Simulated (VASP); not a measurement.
# ZrIn (P4/mmm) in VASP: further runs

ZrIn is run at these levels: PBEsol; tasks: single point, relaxation of cell and atoms.

All numbers are computed with VASP 6.6.1; they aren't measurements. Logs are shortened: lines on timing, memory, paths and dates and some standing lists are left out, and cuts for length are marked.

**1. The cell of the first run**

The structure is tetragonal, space group P4/mmm (No. 123). The conventional cell has a = 3.116 Å, b = 3.116 Å, c = 4.378 Å, α = 90.00°, β = 90.00°, γ = 90.00°. Zr (site symmetry 4/mmm) has 8 In at 3.11 Å and 4 Zr at 3.12 Å within 4.1 Å. Within 4.1 Å of In (site symmetry 4/mmm) lie 8 Zr at 3.11 Å and 4 In at 3.12 Å.

**2. Single point, PBEsol**

The input, INCAR:

```
  ALGO = Normal
  EDIFF = 1E-6
  ENCUT = 520
  GGA = PS
  ISIF = 2
  ISMEAR = 0
  LASPH = True
  LCHARG = False
  LREAL = False
  LWAVE = False
  NBANDS = 20
  NELM = 100
  PREC = Accurate
  SIGMA = 0.1
```

The input, KPOINTS:

```
k-points
0
Gamma
  14 14 10
```

The input, POSCAR:

```
ZrIn
1.0
    3.1161869007      0.0000000000      0.0000000000
    0.0000000000      3.1161869007      0.0000000000
    0.0000000000      0.0000000000      4.3778097162
Zr In
1 1
Direct
    0.0000000000      0.0000000000      0.0000000000
    0.5000000000      0.5000000000      0.5000000000
```

Potentials or basis: VASP PAW PBE potentials, release 64 (Zr_sv, In_d).

The run is started by

```bash
cat potpaw_PBE.64/Zr_sv/POTCAR potpaw_PBE.64/In_d/POTCAR > POTCAR
mpirun -np 1 vasp_std > vasp.out
```

OUTCAR:

```text
EDIFF = 1E-6
   ENCUT = 520
   GGA = PS
   ISIF = 2
   ISMEAR = 0
   LASPH = True
   LREAL = False
   NELM = 100
   PREC = Accurate

 ion  position               nearest neighbor table
   1  0.000  0.000  0.000-   2 3.11   2 3.11   2 3.11   2 3.11   2 3.11   2 3.11   2 3.11   2 3.11

   2  0.500  0.500  0.500-   1 3.11   1 3.11   1 3.11   1 3.11   1 3.11   1 3.11   1 3.11   1 3.11

  LATTYP: Found a simple tetragonal cell.
 ALAT       =     3.1161869007
 C/A-ratio  =     1.4048610869

  Lattice vectors:

 A1 = (   3.1161869007,   0.0000000000,   0.0000000000)
 A2 = (   0.0000000000,   3.1161869007,   0.0000000000)
 A3 = (   0.0000000000,   0.0000000000,   4.3778097162)

Analysis of symmetry for initial positions (statically):
=====================================================================
 Subroutine PRICEL returns:
 Original cell was already a primitive cell.

 Routine SETGRP: Setting up the symmetry group for a
 simple tetragonal supercell.

 Subroutine GETGRP returns: Found 16 space group operations
 (whereof 16 operations were pure point group operations)
 out of a pool of 16 trial point group operations.

The static configuration has the point symmetry D_4h.

Analysis of symmetry for dynamics (positions and initial velocities):
=====================================================================
 Subroutine PRICEL returns:
 Original cell was already a primitive cell.

 Routine SETGRP: Setting up the symmetry group for a
 simple tetragonal supercell.

 Subroutine GETGRP returns: Found 16 space group operations
 (whereof 16 operations were pure point group operations)
 out of a pool of 16 trial point group operations.

The dynamic configuration has the point symmetry D_4h.

 Subroutine INISYM returns: Found 16 space group operations
 (whereof 16 operations are pure point group operations),
 and found     1 'primitive' translations

----------------------------------------------------------------------------------------

                                     Primitive cell

  volume of cell :      42.5113

  direct lattice vectors                    reciprocal lattice vectors
     3.116186901  0.000000000  0.000000000     0.320905014  0.000000000  0.000000000
     0.000000000  3.116186901  0.000000000     0.000000000  0.320905014  0.000000000
     0.000000000  0.000000000  4.377809716     0.000000000  0.000000000  0.228424729

  length of vectors
[... 80 lines left out ...]
   ENCUT  =  520.0 eV  38.22 Ry    6.18 a.u.   5.79  5.79  8.14*2*pi/ulx,y,z
   NELM   =    100;   NELMIN=  2; NELMDL= -5     # of ELM steps
   EDIFF  = 0.1E-05   stopping-criterion for ELM
   LREAL  =      F    real-space projection
   EDIFFG = 0.1E-04   stopping-criterion for IOM
   NSW    =      0    number of steps for IOM
   IBRION =     -1    ionic relax: 0-MD 1-quasi-New 2-CG
   NFREE  =      0    steps in history (QN), initial steepest desc. (CG)
   ISIF   =      2    stress and relaxation
   ISYM   =      2    0-nonsym 1-usesym 2-fastsym
   POTIM  = 0.5000    time-step for ionic-motion
   TEBEG  =    0.0;   TEEND  =   0.0 temperature during run
   PSTRESS=    0.0 pullay stress
   NELECT =      25.0000    total number of electrons
   NUPDOWN=      -1.0000    fix difference up-down
   EMIN   =  10.00;   EMAX   =-10.00  energy-range for DOS
   EFERMI =   0.00;   METHOD = LEGACY
   ISMEAR =     0;   SIGMA  =   0.10  broadening in eV -4-tet -1-fermi 0-gaus
   EFERMI_NEDOS =   21; number of points for ismear=-14 and -15
   IALGO  =     38    algorithm
   IMIX   =      4    mixing-type and parameters
     AMIX     =   0.40;   BMIX     =  1.00
     AMIX_MAG =   1.60;   BMIX_MAG =  1.00
  volume/ion in A,a.u.               =      21.26       143.44
  Fermi-wavevector in a.u.,A,eV,Ry     =   1.371577  2.591905 25.595601  1.881224
  Thomas-Fermi vector in A             =   2.497261
   LORBIT       =      0    0 simple, 1 ext, 2 COOP (PROOUT), +10 PAW based schemes
   GGA     = PS    functional components
   LHFCALC =     F    Hartree Fock is set to
   AEXX    =    0.0000 exact exchange contribution
   IVDW    =     0    specifies the selected vdW correction
   LEPSILON=     F    determine dielectric tensor
   LRPA    =     F    only Hartree local field effects (RPA)
 non-spin polarized calculation
 Gauss-broadening in eV      SIGMA  =   0.10
  energy-cutoff  :      520.00
  volume of cell :       42.51
 maximum number of plane-waves:      1176
 NGX is ok and might be reduce to    24
   NGX = 11   NGY = 11   NGZ = 17

 number of electron      24.9999997 magnetization

 Free energy of the ion-electron system (eV)
  ---------------------------------------------------
  ext. energy  EPLUGINS =         0.00000000
  ---------------------------------------------------
  free energy    TOTEN  =       -12.84777035 eV

  energy without entropy =      -12.84048074  energy(sigma->0) =      -12.84412554

 E-fermi :   9.7661     XC(G=0): -11.5445

 val. band max:        9.7655513723   @ k =   0.0000   0.0000   0.1000
 cond. band min:       9.7748782713   @ k =   0.4286   0.4286   0.0000
 fundamental gap:      0.0093268990
 Fermi energy:         9.7660583117

 k-point     1 :       0.0000    0.0000    0.0000
  band No.  band energies     occupation
      1     -38.9283      2.00000
      2     -17.1666      2.00000
      3     -16.6040      2.00000
      4     -16.6040      2.00000
      5      -4.8755      2.00000
      6      -4.6045      2.00000
[... 541 lines left out ...]
     19      18.1257      0.00000
     20      19.6105      0.00000

 [... further k-points ...]

------------------------ aborting loop because EDIFF is reached ----------------------------------------

  FORCE on cell =-STRESS in cart. coord.  units (eV):
  Direction    XX          YY          ZZ          XY          YZ          ZX
  --------------------------------------------------------------------------------------
  -------------------------------------------------------------------------------------
  Total        0.0218168      0.0218168      0.0118681      0.0000000      0.0000000      0.0000000
  in kB        0.8222390      0.8222390      0.4472891      0.0000000      0.0000000      0.0000000
  external PRESSURE =       0.6972557 kB  Pullay stress =       0.0000000 kB

 VOLUME and BASIS-vectors are now :
 -----------------------------------------------------------------------------
  energy-cutoff  :      520.00
  volume of cell :       42.51
      direct lattice vectors                 reciprocal lattice vectors
     3.116186901  0.000000000  0.000000000     0.320905014  0.000000000  0.000000000
     0.000000000  3.116186901  0.000000000     0.000000000  0.320905014  0.000000000
     0.000000000  0.000000000  4.377809716     0.000000000  0.000000000  0.228424729

 POSITION                                       TOTAL-FORCE (eV/Angst)
 -----------------------------------------------------------------------------------
      0.00000      0.00000      0.00000         0.000000      0.000000      0.000000
      1.55809      1.55809      2.18890         0.000000      0.000000      0.000000
 -----------------------------------------------------------------------------------
    total drift:                                0.000000      0.000000     -0.000000

  FREE ENERGIE OF THE ION-ELECTRON SYSTEM (eV)
  ---------------------------------------------------
  free  energy   TOTEN  =       -12.8477703468 eV

  energy  without entropy=      -12.8404807404  energy(sigma->0) =      -12.84412554
```

OSZICAR:

```text
N       E                     dE             d eps       ncg     rms          rms(c)
DAV:   1     0.242216184968E+03    0.24222E+03   -0.12728E+04  8788   0.161E+03
DAV:   2     0.461525400118E+01   -0.23760E+03   -0.23004E+03  8876   0.419E+02
DAV:   3    -0.125038678438E+02   -0.17119E+02   -0.16769E+02 10660   0.113E+02
DAV:   4    -0.134350380681E+02   -0.93117E+00   -0.92359E+00 14244   0.203E+01
DAV:   5    -0.134547582979E+02   -0.19720E-01   -0.19712E-01 10500   0.256E+00    0.122E+01
DAV:   6    -0.129386789658E+02    0.51608E+00   -0.74036E-01 10040   0.853E+00    0.479E+00
DAV:   7    -0.128508615960E+02    0.87817E-01   -0.27235E-01 12344   0.513E+00    0.105E+00
DAV:   8    -0.128479869947E+02    0.28746E-02   -0.14178E-02 11292   0.873E-01    0.408E-01
DAV:   9    -0.128477684950E+02    0.21850E-03   -0.13596E-03 11548   0.404E-01    0.806E-02
DAV:  10    -0.128477736458E+02   -0.51508E-05   -0.10725E-04 13048   0.905E-02    0.269E-02
DAV:  11    -0.128477707554E+02    0.28904E-05   -0.11106E-05 12044   0.353E-02    0.932E-03
DAV:  12    -0.128477703468E+02    0.40862E-06   -0.95795E-07  6288   0.941E-03
   1 F= -.12847770E+02 E0= -.12844126E+02  d E =-.728961E-02
```

stdout:

```text
POSCAR found type information on POSCAR ZrIn
 POSCAR found :  2 types and       2 ions
 scaLAPACK will be used
 -----------------------------------------------------------------------------
|                                                                             |
|                                                                             |
|     You enforced a specific xc type in the INCAR file but a different       |
|     I HOPE YOU KNOW WHAT YOU ARE DOING!                                     |
|                                                                             |
 -----------------------------------------------------------------------------

 LDA part: xc-table for (Slater+PW92), standard interpolation
 POSCAR, INCAR and KPOINTS ok, starting setup
 FFT: planning ... GRIDC
 FFT: planning ... GRID_SOFT
 FFT: planning ... GRID
 WAVECAR not read
 entering main loop
```

Wall time 44 s (1 thread of Intel Xeon 6975P-C (Granite Rapids), shared host); peak memory 0.3 GiB.

What came out:

* Free energy: -12.8478 eV
* Pressure: 0.1 GPa
* Band gap on the k mesh: zero (an odd number of electrons rules out a gap without spin polarisation)

Levels at points of the mesh, in eV from the Fermi level:
```tsv
k point	band 9	band 10	band 11	band 12	band 13	band 14	band 15	band 16	band 17	band 18
(0.00, 0.00, 0.00)	-14.04	-9.07	-1.72	-1.10	-0.16	2.95	2.95	4.48	6.54	6.54
(0.50, 0.00, 0.00)	-13.99	-4.99	-4.54	-2.13	-0.64	1.80	3.18	5.46	5.99	6.68
(0.50, 0.50, 0.00)	-13.81	-3.93	-0.74	-0.74	0.31	0.31	0.33	3.61	4.53	6.10
(0.00, 0.00, 0.50)	-14.04	-7.60	-5.00	-1.13	0.63	1.82	1.82	4.45	9.35	9.53
(0.50, 0.00, 0.50)	-13.98	-5.71	-2.72	-1.08	-0.88	2.04	2.21	3.08	4.36	7.50
(0.50, 0.50, 0.50)	-13.81	-3.05	-2.79	-2.79	-0.72	2.48	4.22	5.26	5.26	5.83
```

Caveat: the PAW data sets were made with another functional, which shifts forces and pressure a little; spin-orbit coupling is left out, which moves the levels of the heavy elements.

**3. Relaxation of cell and atoms, PBEsol**

This run uses another cell than the first one, of 21.97 Å³/atom.

The input, INCAR:

```
SYSTEM = ZrIn
PREC = Accurate ; ENCUT = 600
EDIFF = 1E-7 ; ISMEAR = 0
SIGMA = 0.1 ; LREAL = .False.
LASPH = .True. ; NELM = 100
ALGO = Normal ; ISIF = 3
LWAVE = .False. ; LCHARG = .False.
GGA = PS ; IBRION = 2
NSW = 100 ; EDIFFG = -0.005
```

The input, KPOINTS:

```
regular mesh
0
Gamma
  14 14 10
  0 0 0
```

The input, POSCAR:

```
ZrIn
1.0
    3.1406491600      0.0000000000      0.0000000000
    0.0000000000      3.1406491600      0.0000000000
    0.0000000000      0.0000000000      4.4541007200
Zr In
1 1
Direct
    0.0000000000      0.0000000000      0.0000000000
    0.5000000000      0.5000000000      0.5000000000
```

Potentials or basis: VASP PAW PBE potentials, release 64 (Zr_sv, In_d).

The run is started by

```bash
cat potpaw_PBE.64/Zr_sv/POTCAR potpaw_PBE.64/In_d/POTCAR > POTCAR
mpirun -np 1 vasp_std > vasp.out
```

OUTCAR:

```text
SYSTEM = ZrIn
   PREC = Accurate
   ENCUT = 600
   EDIFF = 1E-7
   ISMEAR = 0
   LREAL = .False.
   LASPH = .True.
   NELM = 100
   ISIF = 3
   GGA = PS
   IBRION = 2
   NSW = 100
   EDIFFG = -0.005

 ion  position               nearest neighbor table
   1  0.000  0.000  0.000-   2 3.15   2 3.15   2 3.15   2 3.15   2 3.15   2 3.15   2 3.15   2 3.15

   2  0.500  0.500  0.500-   1 3.15   1 3.15   1 3.15   1 3.15   1 3.15   1 3.15   1 3.15   1 3.15

  LATTYP: Found a simple tetragonal cell.
 ALAT       =     3.1406491600
 C/A-ratio  =     1.4182102149

  Lattice vectors:

 A1 = (   3.1406491600,   0.0000000000,   0.0000000000)
 A2 = (   0.0000000000,   3.1406491600,   0.0000000000)
 A3 = (   0.0000000000,   0.0000000000,   4.4541007200)

Analysis of symmetry for initial positions (statically):
=====================================================================
 Subroutine PRICEL returns:
 Original cell was already a primitive cell.

 Routine SETGRP: Setting up the symmetry group for a
 simple tetragonal supercell.

 Subroutine GETGRP returns: Found 16 space group operations
 (whereof 16 operations were pure point group operations)
 out of a pool of 16 trial point group operations.

The static configuration has the point symmetry D_4h.

Analysis of symmetry for dynamics (positions and initial velocities):
=====================================================================
 Subroutine PRICEL returns:
 Original cell was already a primitive cell.

 Routine SETGRP: Setting up the symmetry group for a
 simple tetragonal supercell.

 Subroutine GETGRP returns: Found 16 space group operations
 (whereof 16 operations were pure point group operations)
 out of a pool of 16 trial point group operations.

The dynamic configuration has the point symmetry D_4h.

 Subroutine INISYM returns: Found 16 space group operations
 (whereof 16 operations are pure point group operations),
 and found     1 'primitive' translations

[... 135 lines left out ...]

 number of electron      25.0000007 magnetization

 Free energy of the ion-electron system (eV)
  ---------------------------------------------------
  ext. energy  EPLUGINS =         0.00000000
  ---------------------------------------------------
  free energy    TOTEN  =       -12.83453394 eV

  energy without entropy =      -12.82711807  energy(sigma->0) =      -12.83082601

------------------------ aborting loop because EDIFF is reached ----------------------------------------

  FORCE on cell =-STRESS in cart. coord.  units (eV):
  Direction    XX          YY          ZZ          XY          YZ          ZX
  --------------------------------------------------------------------------------------
  -------------------------------------------------------------------------------------
  Total       -0.7889509     -0.7889509     -0.9525015      0.0000000      0.0000000      0.0000000
  in kB      -28.7714443    -28.7714443    -34.7358038      0.0000000      0.0000000      0.0000000
  external PRESSURE =     -30.7595641 kB  Pullay stress =       0.0000000 kB
[... 23 lines left out ...]
--------------------------------------- Ionic step        2  -------------------------------------------

 number of electron      24.9999996 magnetization

 E-fermi :  10.1321     XC(G=0): -11.6874

 val. band max:       10.1298024687   @ k =   0.3571   0.2143   0.0000
 cond. band min:      10.1534050637   @ k =   0.2143   0.0714   0.4000
 fundamental gap:      0.0236025950
 Fermi energy:        10.1321462485

 k-point     1 :       0.0000    0.0000    0.0000
  band No.  band energies     occupation
      1     -38.4891      2.00000
      2     -16.7450      2.00000
      3     -16.1384      2.00000
      4     -16.1384      2.00000
      5      -4.5881      2.00000
      6      -4.3003      2.00000
[... 512 lines left out ...]
  FREE ENERGIE OF THE ION-ELECTRON SYSTEM (eV)
  ---------------------------------------------------
  free  energy   TOTEN  =       -12.8482628323 eV

  energy  without entropy=      -12.8409977073  energy(sigma->0) =      -12.84463027

[... ionic steps 4 to 7 ...]

--------------------------------------- Ionic step        8  -------------------------------------------

 number of electron      25.0000003 magnetization

------------------------ aborting loop because EDIFF is reached ----------------------------------------
[... 67 lines left out ...]
--------------------------------------- Ionic step       10  -------------------------------------------

 number of electron      25.0000003 magnetization

 Free energy of the ion-electron system (eV)
  ---------------------------------------------------
  ext. energy  EPLUGINS =         0.00000000
  ---------------------------------------------------
  free energy    TOTEN  =       -12.84862175 eV

  energy without entropy =      -12.84132127  energy(sigma->0) =      -12.84497151

 E-fermi :   9.7507     XC(G=0): -11.5385

 val. band max:        9.7417663796   @ k =   0.2143   0.0000   0.4000
 cond. band min:       9.7527640114   @ k =   0.0000   0.0000   0.1000
 fundamental gap:      0.0109976318
 Fermi energy:         9.7506609156

 k-point     1 :       0.0000    0.0000    0.0000
  band No.  band energies     occupation
      1     -38.9470      2.00000
      2     -17.1849      2.00000
      3     -16.6244      2.00000
      4     -16.6244      2.00000
      5      -4.8875      2.00000
      6      -4.6173      2.00000
[... 476 lines left out ...]
  FREE ENERGIE OF THE ION-ELECTRON SYSTEM (eV)
  ---------------------------------------------------
  free  energy   TOTEN  =       -12.8486217512 eV

  energy  without entropy=      -12.8413212712  energy(sigma->0) =      -12.84497151

 reached required accuracy - stopping structural energy minimisation
```

CONTCAR:

```text
ZrIn
   1.00000000000000
     3.1178755302988765   -0.0000000000000000    0.0000000000000000
    -0.0000000000000000    3.1178755302988765   -0.0000000000000000
    -0.0000000000000000    0.0000000000000000    4.3783594586955097
  Zr              In
     1     1
Direct
     0.0000000000000000    0.0000000000000000    0.0000000000000000
     0.5000000000000000    0.5000000000000000    0.5000000000000000

  0.00000000E+00  0.00000000E+00  0.00000000E+00
  0.00000000E+00  0.00000000E+00  0.00000000E+00
```

Run time: 6.7 min. Hardware: 1 thread of Intel Xeon 6975P-C (Granite Rapids), shared host; peak memory 0.35 GiB.

What came out:

```
Free energy                           : -12.8486 eV
Relaxed volume                        : 21.28 Å³/atom
Relaxed cell                          : a = 3.118 Å, b = 3.118 Å, c = 4.378 Å, α = 90.00°, β = 90.00°, γ = 90.00°
Space group after relaxing (to 0.1 Å) : P4/mmm (No. 123)
Energy gained by relaxing             : 7.0 meV/atom
Ionic steps                           : 10
Pressure after relaxing               : 0.0 GPa
Band gap on the k mesh                : zero (an odd number of electrons rules out a gap without spin polarisation)
```

Step by step:
| step | energy change (eV) | largest force (eV/Å) | pressure (GPa) | volume (Å³) |
| --- | --- | --- | --- | --- |
| 1 | 0.0000 | 0.0000 | -3.08 | 43.93 |
| 2 | -0.0010 | 0.0000 | 3.36 | 41.31 |
| 3 | -0.0137 | 0.0000 | 0.01 | 42.56 |
| 4 | -0.0137 | 0.0000 | 0.07 | 42.54 |
| 5 | -0.0140 | 0.0000 | 0.07 | 42.54 |
| 6 | -0.0141 | 0.0000 | 0.05 | 42.54 |
| 7 | -0.0141 | 0.0000 | 0.05 | 42.54 |
| 8 | -0.0141 | 0.0000 | 0.06 | 42.54 |
| 9 | -0.0141 | 0.0000 | -0.07 | 42.59 |
| 10 | -0.0141 | 0.0000 | 0.00 | 42.56 |

Final structure:
```
Zr In
1.0
     3.11788    0.00000    0.00000
     0.00000    3.11788    0.00000
     0.00000    0.00000    4.37836
Zr In
1 1
Direct
  0.00000 0.00000 0.00000
  0.50000 0.50000 0.50000
```

Levels at points of the mesh, in eV from the Fermi level:
```csv
k point,band 9,band 10,band 11,band 12,band 13,band 14,band 15,band 16
"(0.00, 0.00, 0.00)",-14.04,-9.07,-1.72,-1.10,-0.15,2.95,2.95,4.48
"(0.50, 0.00, 0.00)",-13.99,-4.99,-4.53,-2.13,-0.63,1.79,3.17,5.46
"(0.50, 0.50, 0.00)",-13.81,-3.93,-0.75,-0.75,0.31,0.31,0.33,3.61
"(0.00, 0.00, 0.50)",-14.04,-7.59,-5.00,-1.13,0.63,1.81,1.81,4.44
"(0.50, 0.00, 0.50)",-13.98,-5.71,-2.71,-1.08,-0.88,2.04,2.21,3.08
"(0.50, 0.50, 0.50)",-13.81,-3.05,-2.78,-2.78,-0.73,2.47,4.22,5.25
```

Caveat: the PAW data sets were made with another functional, which shifts forces and pressure a little; spin-orbit coupling is left out, which moves the levels of the heavy elements.
